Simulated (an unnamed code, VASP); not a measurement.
# SnS2 (Berndtite-2T): VASP beside the unnamed code

One calculation is typed for both programs; each brings its own data sets. How far apart do they land? The structure shown is the start of the unnamed-code relaxation below; VASP solves that cell, so the two are compared at the walk's first step.

Method: plane waves, with VASP 6.6.1 beside it; PBE with D3(BJ), in the unnamed code.

### 1. The starting structure

It takes space group P-3m1 (No. 164, trigonal). The conventional cell has a = 3.743 Å, b = 3.743 Å, c = 5.751 Å, α = 90.00°, β = 90.00°, γ = 120.00°. Nearest to S lie 3 Sn at 2.61 Å. Nearest to Sn lie 6 S at 2.61 Å. Farther neighbours and most contacts between anions are not listed.

Structure file:

```cif
data_structure
_symmetry_space_group_name_H-M 'P 1'
_symmetry_Int_Tables_number 1
_cell_length_a 3.7429
_cell_length_b 3.7429
_cell_length_c 5.7509
_cell_angle_alpha 90.000
_cell_angle_beta 90.000
_cell_angle_gamma 120.000
_cell_volume 69.77
loop_
_atom_site_label
_atom_site_type_symbol
_atom_site_fract_x
_atom_site_fract_y
_atom_site_fract_z
_atom_site_occupancy
S1 S 0.33333 0.66667 0.25479 1
S2 S 0.66667 0.33333 0.74521 1
Sn3 Sn 0.00000 0.00000 0.00000 1
```

### 2. The unnamed code: relaxation, PBE with D3(BJ)

The unnamed code runs on its PAW soft_1 files.

The two programs are compared at the cell with which this relaxation starts, whose forces are those of its first step.

File input.yaml:

```yaml
crystal:
  lattice:
    - [3.7429335168, 0.0, 0.0]
    - [-1.8714667584, 3.2414755102, 0.0]
    - [0.0, 0.0, 5.7509313425]
  atoms:
    - { symbol: S, position: [0.3333333333, 0.6666666667, 0.2547910414] }
    - { symbol: S, position: [0.6666666667, 0.3333333333, 0.7452089586] }
    - { symbol: Sn, position: [0.0, 0.0, 0.0] }
kpoints:
  mp_grid: { grid: [12, 12, 8] }
hamiltonian:
  xc: pbe
  dispersion: d3bj
  pseudopotentials: { kind: paw, paw: { folder: soft_1 } }
scf:
  occupations: { method: gaussian, width: 0.02 }
output:
  forces: true
  stress: true
  eigenvalues: true
relax:
  adjacent_minimum: "off"
  f_tol: 0.001
  max_steps: 60
  cell: { stress_tol: 0.01, fix: [a, b, gamma] }
```

Command:

```console
$ dft run input.yaml --threads 4 --pin off --max-ram 10240MiB --backend cpu --events-out ev --progress --plain --runs-dir out
```

Numbers of over 12 decimals in the logs are rounded to 6 here.

Output:

```text
Engine: dft, aarch64-unknown-linux-gnu
Pseudopotentials: kind: paw
Pseudopotential: S, paw, valence charge 6, recommended cutoff 420 eV (normal), soft_1/S.paw
Pseudopotential: Sn, paw, valence charge 14, recommended cutoff 420 eV (normal), soft_1/Sn.paw
Functional definition: PBE
  parameter kappa = 0.804
  parameter beta = 0.066725
  exchange = pbe_x(kappa = kappa, mu = beta*pi^2/3)
  correlation = pbe_c(beta = beta)
Crystal: 3 atoms, lattice volume = 69.774 Å³
Basis set: ecut = 420 eV, 1399 PW (Γ), exchange–correlation on 54×54×80 points (8 copies of the dense FFT grid, shifted against one another)
Bands: 17, of which v1, the nominal top of the filled ones, is band 13 counted from 1 (12 counted from 0)
Symmetry: 12 space group operations
Space group: P-3m1 (ITA 164), of the structure as read, at distance tolerance 4.1e-5 Å
k-points: 131 of 1152
Non-local potential: S, projectors of the file, l = 0: 2, l = 1: 2, l = 2: 1
Non-local potential: Sn, projectors of the file, l = 0: 2, l = 1: 2, l = 2: 2, l = 3: 1
PAW form: soft (Blöchl's): semilocal exchange-correlation on the pseudo side does not see the compensation charge
PAW one-centre angular grid: S, 110 points (default); XC on 64 Gauss nodes
PAW one-centre angular grid: Sn, 590 points (default); XC on 64 Gauss nodes
Initial density: superposition of atomic densities (chi_scale 0.1, normalization cell, long waves kept (reshape's long-wave potential 0.07 eV rms))
Initial wavefunctions: pseudopotential atomic-orbital guess
Functional: x = pbe(κ = 0.804, μ = 0.219515), c = pbe(β = 0.066725)
SCF iter   1: F=—  HF=-7830.624073 eV  |F-HF|=—  |Δ(HF+E_count)|=         —  Δρ=3.09e-2  dr2=7.28e-1  ethr=3.10e-3  ⟨swp⟩=7.2  Hψ=14107  notcnv=0
preconditioner: auto → Resta (q_TF=auto, 2.314 Å⁻¹)  ε∞=3.0  [insulator: Δε(μ)=1.162 eV  Ē_g=15.991 eV  σ=0.020 eV  W_gap=1.00  n_scr=22 (ndim 8)  ℏωp=22.7 eV  f_vac=0.004  D(μ)=0.00/eV (n_scr^D=0)  ε∞_Penn≈3.0]
SCF iter   2: F=—  HF=-7830.477538 eV  |F-HF|=—  |Δ(HF+E_count)|=   1.47e-1  Δρ=1.68e-2  dr2=1.91e-1  ethr=2.80e-3  ⟨swp⟩=2.0  Hψ=3624  notcnv=0
SCF iter   3: F=—  HF=-7830.449836 eV  |F-HF|=—  |Δ(HF+E_count)|=   2.77e-2  Δρ=2.76e-3  dr2=4.43e-3  ethr=7.35e-4  ⟨swp⟩=2.0  Hψ=3416  notcnv=0
SCF iter   4: F=—  HF=-7830.452151 eV  |F-HF|=—  |Δ(HF+E_count)|=   2.32e-3  Δρ=6.58e-4  dr2=3.79e-4  ethr=1.71e-5  ⟨swp⟩=2.9  Hψ=4500  notcnv=0
SCF iter   5: F=—  HF=-7830.452239 eV  |F-HF|=—  |Δ(HF+E_count)|=   8.81e-5  Δρ=2.14e-4  dr2=4.70e-5  ethr=1.46e-6  ⟨swp⟩=2.0  Hψ=3958  notcnv=0
SCF iter   6: F=—  HF=-7830.452322 eV  |F-HF|=—  |Δ(HF+E_count)|=   8.24e-5  Δρ=5.24e-5  dr2=3.68e-6  ethr=1.81e-7  ⟨swp⟩=2.0  Hψ=3303  notcnv=0
SCF iter   7: F=—  HF=-7830.452322 eV  |F-HF|=—  |Δ(HF+E_count)|=   6.75e-7  Δρ=8.23e-6  dr2=1.03e-7  ethr=1.41e-8  ⟨swp⟩=2.0  Hψ=3010  notcnv=0
SCF iter   8: F=-7830.452323 eV  HF=-7830.452323 eV  |F-HF|=1.25e-8  |Δ(HF+E_count)|=   1.60e-7  Δρ=2.13e-6  dr2=4.75e-9  ethr=3.85e-10  ⟨swp⟩=6.7  Hψ=10790  notcnv=0
SCF 1 converged in 8 iterations: F = -7830.452323 eV  dr2 = 4.75e-9
  greatest PAW one-centre occupation: 0.993 electrons in one spin orbital (limit 2), on the Sn atom at site 2 (counted from 0), in its partial waves of l = 2
relax step   1: F+E_penalty+E_count = -7830.45232257 eV  Δ(F+E_penalty+E_count) = +0.000e0 eV  max|allowed force component| = 1.155e-1 eV/Å  Δτ_max = 0.0000 Å  P = -2.386 GPa  Ω = 69.774 Å³  fix = [a, b, gamma]  reactions: a -3.098, b -3.098 GPa  (8 SCF iters, dr2 threshold 1.00e-7 eV, accepted)
[...]
relax step   4: F+E_penalty+E_count = -7830.45427495 eV  Δ(F+E_penalty+E_count) = -3.923e-4 eV  max|allowed force component| = 3.763e-3 eV/Å  Δτ_max = 0.0050 Å  P = -1.809 GPa  Ω = 69.204 Å³  energy of the carried Pulay correction = +4.418e-5 eV  fix = [a, b, gamma]  reactions: a -2.694, b -2.694 GPa  (4 SCF iters, dr2 threshold 2.57e-7 eV, accepted)
[...]
relax step   5: F+E_penalty+E_count = -7830.45431827 eV  Δ(F+E_penalty+E_count) = -4.332e-5 eV  max|allowed force component| = 1.576e-3 eV/Å  Δτ_max = 0.0031 Å  P = -1.779 GPa  Ω = 69.048 Å³  energy of the carried Pulay correction = +5.634e-5 eV  fix = [a, b, gamma]  reactions: a -2.672, b -2.672 GPa  (5 SCF iters, dr2 threshold 3.68e-9 eV, accepted)
[...]
relax step   6: F+E_penalty+E_count = -7830.45431852 eV  Δ(F+E_penalty+E_count) = -2.510e-7 eV  max|allowed force component| = 2.091e-5 eV/Å  Δτ_max = 0.0002 Å  P = -1.784 GPa  Ω = 69.048 Å³  energy of the carried Pulay correction = +5.635e-5 eV  fix = [a, b, gamma]  reactions: a -2.677, b -2.677 GPa  (4 SCF iters, dr2 threshold 1.55e-10 eV, accepted)
[...]
relax step   7: F+E_penalty+E_count = -7830.45426290 eV  Δ(F+E_penalty+E_count) = +5.562e-5 eV  max|allowed force component| = 9.221e-6 eV/Å  Δτ_max = 0.0000 Å  P = -1.785 GPa  Ω = 69.048 Å³  fix = [a, b, gamma]  reactions: a -2.677, b -2.677 GPa  stress off target by 6.39e-4 GPa on what of the cell is left free  SCF on the basis re-selected at this cell (its energy is not comparable with the rows above)  (6 SCF iters)
basis re-selected at this cell: Δ(F+E_penalty+E_count) = +5.562e-5 eV, ΔP = -0.000 GPa vs the last step (what re-selecting the basis moved, of the pressure what is left beyond the Pulay correction that the steps carried, after the strain that the cell walked since its last selection, with what the two solves' SCF thresholds leave and, on support functions, any second-order correction that the steps lacked; it is no m [...]
SCF converged after 6 iterations
Free energy (F): -7830.454263 eV
Harris-Foulkes:  -7830.454263 eV  (|F-HF|=2.73e-12)
Internal energy: -7830.454263 eV  (E = F + TS)
E sigma→0 (E₀):  -7830.454263 eV
Fermi energy:    7.198033 eV
--- Per-component energies (eV) ---
  E_band       = -121.478935
  E_kinetic    = 378.030014
  E_local      = -1687.768741  (includes V_loc(G=0)·N_el)
  E_nonlocal   = 214.264445
  E_hartree    = 781.968623
  E_xc         = -301.990811
  E_vxc        = -243.636323  (∫ρ·V_xc dr)
  E_paw        = -5588.957867  (= ΣΔE_a)
  E_vpaw       = -346.305883  (= ΣTr[D̂ρ^β])
  E_aug_tail   = 0.000295  (compensation charges beyond the density's cutoff)
  E_ewald      = -1625.035046
  E_disp       = -0.965174  (pairwise vdW)
  E_smearing   = -0.000000  (= −TS)
  E_closure    = 0.000000  (closes the sum)
  Σ components = -7830.454263   (vs F -7830.454263, Δ=0.00e0)
--- Forces (eV/Å), atoms counted from 1 ---
  atom   1  S      0.00000000     0.00000000     0.00000922
  atom   2  S     -0.00000000    -0.00000000    -0.00000922
  atom   3  Sn     0.00000000     0.00000000     0.00000000
  max |Σ_I F_I| component: 7.40e-17 eV/Å
--- Stress (GPa, compression-positive) ---
       -2.676536      -0.000000       0.000000
       -0.000000      -2.676536       0.000000
        0.000000       0.000000      -0.000639
  P = ⅓ Tr σ = -1.7846 GPa (-17.846 kbar)
--- Band table (eV; the first three rows and the last of 131) ---
  k-point 0: bands = [... 9 lower, 5.6163, 5.8241, 5.8241, 6.6778, 7.8532, 9.7445, 11.5816, 11.5816]
  k-point 1: bands = [... 9 lower, 5.5882, 5.8628, 5.8628, 6.2752, 8.1686, 9.7594, 11.5264, 11.5264]
  k-point 2: bands = [... 9 lower, 5.5415, 5.5634, 5.9352, 5.9352, 8.6397, 9.7923, 11.3988, 11.3988]
  k-point 130: bands = [... 9 lower, 2.3953, 2.9222, 6.2430, 6.2430, 9.3683, 11.8193, 11.8193, 13.2210]
--- Relaxed structure (6 steps of the walk, 5 accepted, 1 SCFs on fresh bases) ---
  F+E_penalty+E_count = -7830.45426290 eV   max|allowed force component| = 9.221e-6 eV/Å   (the final SCF, on the basis selected at the relaxed cell)
  cell:  # Å, volume = 69.0484 Å³
    - [3.742934, 0, 0]
    - [-1.871467, 3.241476, 0]
    - [0, 0, 5.691134]
  atoms:
    - { symbol: S, position: [0.333333, 0.666667, 0.255163] }
    - { symbol: S, position: [0.666667, 0.333333, 0.744837] }
    - { symbol: Sn, position: [0, 0, 0] }
```

The job ended after 13 s (4 threads of Arm Neoverse V2, shared host; peak memory 0.45 GiB).

In the SCF lines HF is the Harris–Foulkes energy and dr2 the Hartree energy of the density residual, in eV; the loop may stop once dr2 is under the threshold and the program's other checks hold. Hψ counts applications of the Hamiltonian.

### 3. VASP: single point, PBE with D3(BJ), start cell, pair 1

The same cell, functional, mesh and smearing now go to VASP, with its own data sets.

Lines of VASP's logs that name or quote its potential files are left out.

File INCAR:

```
SYSTEM = SnS2
PREC = Accurate
ENCUT = 400
EDIFF = 1E-06
NELM = 120
ISMEAR = 0
SIGMA = 0.02
LREAL = .FALSE.
ALGO = Normal
GGA = PE
IVDW = 12
NBANDS = 19
LORBIT = 11
LWAVE = .FALSE.
LCHARG = .FALSE.
ISIF = 2
LASPH = .TRUE.
GGA_COMPAT = .FALSE.
EFERMI = MIDGAP
KPAR = 2
```

File POSCAR:

```
SnS2
1.0
    3.7429340000      0.0000000000      0.0000000000
   -1.8714670000      3.2414760000      0.0000000000
    0.0000000000      0.0000000000      5.7509310000
S Sn
2 1
Direct
    0.3333333333      0.6666666667      0.2547910068
    0.6666666667      0.3333333333      0.7452089932
    0.0000000000      0.0000000000      0.0000000000
```

File KPOINTS:

```
Automatic mesh
0
Gamma
12 12 8
0 0 0
```

Potentials, in the order of the species: S and Sn_d (PBE family, release 64).

Command:

```console
$ mpirun -np 2 vasp_std
```

Output:

```text
[banner, memory and clock lines left out]
running    2 mpi-ranks, on    1 nodes
 distrk:  each k-point on    1 cores,    2 groups
 distr:  one band on    1 cores,    1 groups

 POSCAR found type information on POSCAR S Sn
 POSCAR found :  2 types and       3 ions
 LDA part: xc-table for (Slater+PW92), standard interpolation
 POSCAR, INCAR and KPOINTS ok, starting setup
 FFT: planning ... GRIDC
 FFT: planning ... GRID_SOFT
 FFT: planning ... GRID
 WAVECAR not read
 entering main loop
       N       E                     dE             d eps       ncg     rms          rms(c)
DAV:   1     0.187001002310E+03    0.18700E+03   -0.10827E+04  5066   0.136E+03
DAV:   2     0.676686317227E+01   -0.18023E+03   -0.17453E+03  5534   0.355E+02
DAV:   3    -0.129912737978E+02   -0.19758E+02   -0.19410E+02  6102   0.110E+02
DAV:   4    -0.136457629486E+02   -0.65449E+00   -0.65315E+00  6154   0.214E+01
DAV:   5    -0.136650071814E+02   -0.19244E-01   -0.19242E-01  7163   0.360E+00    0.815E+00
DAV:   6    -0.131764190818E+02    0.48859E+00   -0.10790E+00  7521   0.110E+01    0.595E+00
DAV:   7    -0.131574142434E+02    0.19005E-01   -0.26643E-01  5845   0.317E+00    0.215E+00
DAV:   8    -0.131575670833E+02   -0.15284E-03   -0.24523E-02  6543   0.151E+00    0.588E-01
DAV:   9    -0.131580354144E+02   -0.46833E-03   -0.28508E-03  5933   0.411E-01    0.152E-01
DAV:  10    -0.131580455326E+02   -0.10118E-04   -0.34651E-04  6247   0.126E-01    0.712E-02
DAV:  11    -0.131581049555E+02   -0.59423E-04   -0.86513E-05  5458   0.570E-02    0.279E-02
DAV:  12    -0.131581038413E+02    0.11141E-05   -0.37177E-06  6301   0.138E-02    0.151E-02
DAV:  13    -0.131581060395E+02   -0.21981E-05   -0.42232E-06  5371   0.148E-02    0.668E-03
DAV:  14    -0.131581060283E+02    0.11191E-07   -0.92542E-08  3491   0.241E-03
   1 F= -.14112175E+02 E0= -.14112175E+02  d E =0.000000E+00
```

OUTCAR, selected parts (step 3):

```text
ion  position               nearest neighbor table
   1  0.333  0.667  0.255-   3 2.61   3 2.61   3 2.61
   2  0.667  0.333  0.745-   3 2.61   3 2.61   3 2.61
   3  0.000  0.000  0.000-   1 2.61   2 2.61   2 2.61   1 2.61   2 2.61   1 2.61

  LATTYP: Found a hexagonal cell.
 ALAT       =     3.7429340000
 C/A-ratio  =     1.5364767319

 Subroutine GETGRP returns: Found 12 space group operations
 (whereof 12 operations were pure point group operations)

The static configuration has the point symmetry D_3d.

 Found    131 irreducible k-points:

   k-points           NKPTS =    131   k-points in BZ     NKDIM =    131   number of bands    NBANDS=     19

   dimension x,y,z NGX =    24 NGY =   24 NGZ =   40
   dimension x,y,z NGXF=    48 NGYF=   48 NGZF=   80

   ENCUT  =  400.0 eV  29.40 Ry    5.42 a.u.   6.10  6.10  9.38*2*pi/ulx,y,z

   NELECT =      26.0000    total number of electrons

 k-points in reciprocal lattice and weights: Automatic mesh
   0.00000000  0.00000000  0.00000000       0.001
   0.08333333  0.00000000  0.00000000       0.005
   0.16666667  0.00000000  0.00000000       0.005
   0.25000000  0.00000000  0.00000000       0.005
   0.33333333  0.00000000  0.00000000       0.005
   0.41666667  0.00000000  0.00000000       0.005
   0.50000000  0.00000000  0.00000000       0.003
   0.08333333  0.08333333  0.00000000       0.005
   0.16666667  0.08333333  0.00000000       0.010
[...]
0.33333333  0.25000000  0.50000000       0.010
   0.33333333  0.33333333  0.50000000       0.002

 average (electrostatic) potential at core
       1 -86.0378       2 -86.0378       3-102.1103

 E-fermi :   5.1991

 k-point     1 :       0.0000    0.0000    0.0000
  band No.  band energies     occupation
    ...
      9       3.7081      2.00000
     10       3.7081      2.00000
     11       3.9182      2.00000
     12       3.9182      2.00000
     13       4.6537      2.00000
     14       5.9172      0.00000
     15       7.8449      0.00000
     16       9.6497      0.00000
     17       9.6497      0.00000
     18      13.6847      0.00000
    ...

 k-point     2 :       0.0833    0.0000    0.0000
  band No.  band energies     occupation
    ...
      9       2.9960      2.00000
     10       3.3963      2.00000
     11       3.6960      2.00000
     12       4.1049      2.00000
     13       4.6479      2.00000
     14       6.3960      0.00000
     15       8.2176      0.00000
     16       9.4600      0.00000
     17       9.7800      0.00000
     18      13.2171      0.00000
    ...

 k-point     3 :       0.1667    0.0000    0.0000
  band No.  band energies     occupation
    ...
      9       1.9341      2.00000
     10       2.9492      2.00000
     11       3.0308      2.00000
     12       4.2261      2.00000
     13       4.5677      2.00000
     14       6.9464      0.00000
     15       8.6736      0.00000
     16       9.6502      0.00000
     17      10.0770      0.00000
     18      12.2634      0.00000
    ...

 Edisp (eV)   -0.95407

  Total      -1.41094    -1.41094    -0.45898     0.00000     0.00000    -0.00000
  in kB     -32.39854   -32.39854   -10.53939     0.00000     0.00000    -0.00000
  external pressure =      -25.11 kB  Pullay stress =        0.00 kB

  energy-cutoff  :      400.00
  volume of cell :       69.77
      direct lattice vectors                 reciprocal lattice vectors
     3.742934000  0.000000000  0.000000000     0.267170086  0.154250718  0.000000000
    -1.871467000  3.241476000  0.000000000     0.000000000  0.308501436  0.000000000
     0.000000000  0.000000000  5.750931000     0.000000000  0.000000000  0.173884889

 POSITION                                       TOTAL-FORCE (eV/Angst)
 -----------------------------------------------------------------------------------
     -0.00000      2.16098      1.46529         0.000000      0.000000     -0.120265
      1.87147      1.08049      4.28565        -0.000000     -0.000000      0.120265
      0.00000      0.00000      0.00000        -0.000000     -0.000000      0.000000
 -----------------------------------------------------------------------------------
    total drift:                                0.000000     -0.000000      0.000000

  FREE ENERGIE OF THE ION-ELECTRON SYSTEM (eV)
  ---------------------------------------------------
  free  energy   TOTEN  =       -14.1121751686 eV

  energy  without entropy=      -14.1121751686  energy(sigma->0) =      -14.11217517

 total charge
# of ion       s       p       d       tot
------------------------------------------
    1        1.367   2.317   0.000   3.684
    2        1.367   2.317   0.000   3.684
    3        1.028   0.992  10.120  12.140
--------------------------------------------------
tot          3.762   5.627  10.120  19.509

[... 3 further parts left out ...]
```

The run ends at a pressure of -2.51 GPa, with forces up to 0.12 eV/Å.

### 4. Differences

Known differences besides the potentials themselves: the cutoff is 420 eV in the unnamed code and 400 eV in VASP. Total energies have different zeros and are not compared.

Forces (eV/Å; atoms numbered as in POSCAR):

```csv
atom,"unnamed code x, y, z","VASP x, y, z"
S1,"0.000, 0.000, -0.116","0.000, 0.000, -0.120"
S2,"0.000, 0.000, 0.116","0.000, 0.000, 0.120"
Sn3,"0.000, 0.000, 0.000","0.000, 0.000, 0.000"
```

The forces differ by 2.2 meV/Å r.m.s., which is 3.9 % of the r.m.s. force of 0.057 eV/Å (both taken over all components).

### 5. The unnamed code: relaxation, PBE with D3(BJ)

The two programs are compared at the cell with which this relaxation starts, whose forces are those of its first step. The cell compared in this pair holds 70.41 Å³, against 69.77 Å³ for the pair before.

The structure compared here is the start of the unnamed-code relaxation; VASP solves that cell, so the two are compared at the walk's first step.

input.yaml, the sections that differ from step 2:

```yaml
crystal:
  lattice:
    - [3.7796289434, 0.0, 0.0]
    - [-1.8898144717, 3.2732546819, 0.0]
    - [0.0, 0.0, 5.6911338908]
  atoms:
    - { symbol: S, position: [0.3333333333, 0.6666666667, 0.2551626215] }
    - { symbol: S, position: [0.6666666667, 0.3333333333, 0.7448373785] }
    - { symbol: Sn, position: [0.0, 0.0, 0.0] }
# kpoints, hamiltonian, scf, output, relax: as in step 2
```

Command:

```console
$ dft run input.yaml --threads 4 --pin off --max-ram 10240MiB --backend cpu --events-out ev --progress --plain --runs-dir out
```

Output:

```text
[...]
Crystal: 3 atoms, lattice volume = 70.409 Å³
Basis set: ecut = 420 eV, 1387 PW (Γ), exchange–correlation on 54×54×80 points (8 copies of the dense FFT grid, shifted against one another)
Bands: 17, of which v1, the nominal top of the filled ones, is band 13 counted from 1 (12 counted from 0)
Symmetry: 12 space group operations
[...]
k-points: 131 of 1152
[...]
--- Relaxed structure (6 steps of the walk, 5 accepted, 1 SCFs on fresh bases) ---
[...]
cell:  # Å, volume = 69.6062 Å³
    - [3.779629, 0, 0]
    - [-1.889814, 3.273255, -1.3810171705752787e-18]
    - [0, -2.4011433228041817e-18, 5.626251]
  atoms:
    - { symbol: S, position: [0.333333, 0.666667, 0.255747] }
    - { symbol: S, position: [0.666667, 0.333333, 0.744253] }
    - { symbol: Sn, position: [0, 0, 0.0] }
[key lines of the parts left out:]
SCF converged after 6 iterations
Free energy (F): -7830.426683 eV
Fermi energy:    7.138035 eV
P = ⅓ Tr σ = -2.5596 GPa (-25.596 kbar)
```

It took 13 s on 4 threads of Arm Neoverse V2, shared host; peak memory 0.45 GiB.

(Continued in part 2 of 2.)

[Lines on the potential files, build, host, timing and source positions are cut from VASP's logs without a mark.]

[Logs are printed without paths, hosts, clocks, repeated set-up lines and the standing remarks that a program may print on its own settings, such as how far it seeks lower states.]

[Hosts, paths, dates, database ids (printed as entryN), source tags and the programs' standing remarks are cut or masked in the printed files.]

[VASP runs that did not converge can be left out without a line of their own.]
